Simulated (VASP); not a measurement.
# InAs: phonons with PW91

Crystal: InAs.

```xyz
2
Lattice="0.0000 3.0180 3.0180 3.0180 0.0000 3.0180 3.0180 3.0180 0.0000" Properties=species:S:1:pos:R:3 pbc="T T T"
In   -0.0831   -0.0496    0.1792
As    4.6434    4.5699    4.5900
```

The cell isn't the ideal one: atoms moved at random, drawn with an rms of 0.15 Å.

```yaml
Program: VASP 6.6.1
Task: phonons
Functional: PW91
Potentials_or_basis: VASP PAW PBE potentials, release 64 (In_d, As)
Cutoff: 600 eV
k_mesh: 6 × 6 × 6
Occupations: fermi-dirac, width 0.02 eV
Spin: no spin polarisation
Further_INCAR_settings: ALGO = Normal; EDIFF = 1e-08; IBRION = 8; NSW = 1
```

| Property | Result |
| --- | --- |
| Relaxed volume | 29.63 Å³/atom |
| Relaxed cell | a = 4.376 Å, b = 4.376 Å, c = 4.376 Å, α = 60.00°, β = 60.00°, γ = 60.00° |
| Space group after relaxing (to 0.05 Å) | F-43m (No. 216) |
| Highest phonon frequency at Γ, LO-TO splitting left out | 190 cm⁻¹ |

The path:
| step | energy change (eV) | largest force (eV/Å) | pressure (GPa) | volume (Å³) |
| --- | --- | --- | --- | --- |
| 1 | 0.0000 | 1.5165 | 5.50 | 54.98 |
| 2 | -0.1768 | 0.3239 | -2.43 | 62.71 |
| 3 | -0.2040 | 0.5583 | -0.92 | 60.29 |
| 4 | -0.2335 | 0.2205 | -0.23 | 59.42 |
| 5 | -0.2367 | 0.0819 | 0.13 | 59.06 |
| 6 | -0.2516 | 0.0808 | 0.29 | 58.89 |
| 7 | -0.2554 | 0.0856 | 0.45 | 58.73 |
| 8 | -0.2567 | 0.0407 | -0.23 | 59.54 |
| 9 | -0.2570 | 0.0291 | -0.04 | 59.31 |
| 10 | -0.2570 | 0.0105 | 0.00 | 59.26 |
| 11 | -0.2570 | 0.0103 | 0.00 | 59.26 |
| 12 | -0.2571 | 0.0040 | 0.01 | 59.24 |
| 13 | -0.2571 | 0.0018 | 0.02 | 59.23 |
| 14 | -0.2571 | 0.0026 | 0.02 | 59.23 |
| 15 | -0.2571 | 0.0014 | -0.01 | 59.27 |
| 16 | -0.2571 | 0.0010 | 0.00 | 59.26 |

Final structure:
```
In As
1.0
     0.00034    3.09431    3.09396
     3.09408   -0.00061    3.09475
     3.09481    3.09384    0.00002
In As
1 1
Direct
  0.01674 0.02339 0.98212
  0.76676 0.77335 0.73215
```

Phonon frequencies in cm⁻¹ (negative: imaginary):
```
              q point        frequencies
(0.000, 0.000, 0.000)  0 0 0 190 190 190
```

Run time: 42 min on 1 thread of Intel(R) Xeon(R) Platinum 8488C (Sapphire Rapids) (shared host), peak memory 0.44 GiB.

Caveat: the PAW data sets were made with another functional, which shifts forces and pressure a little.
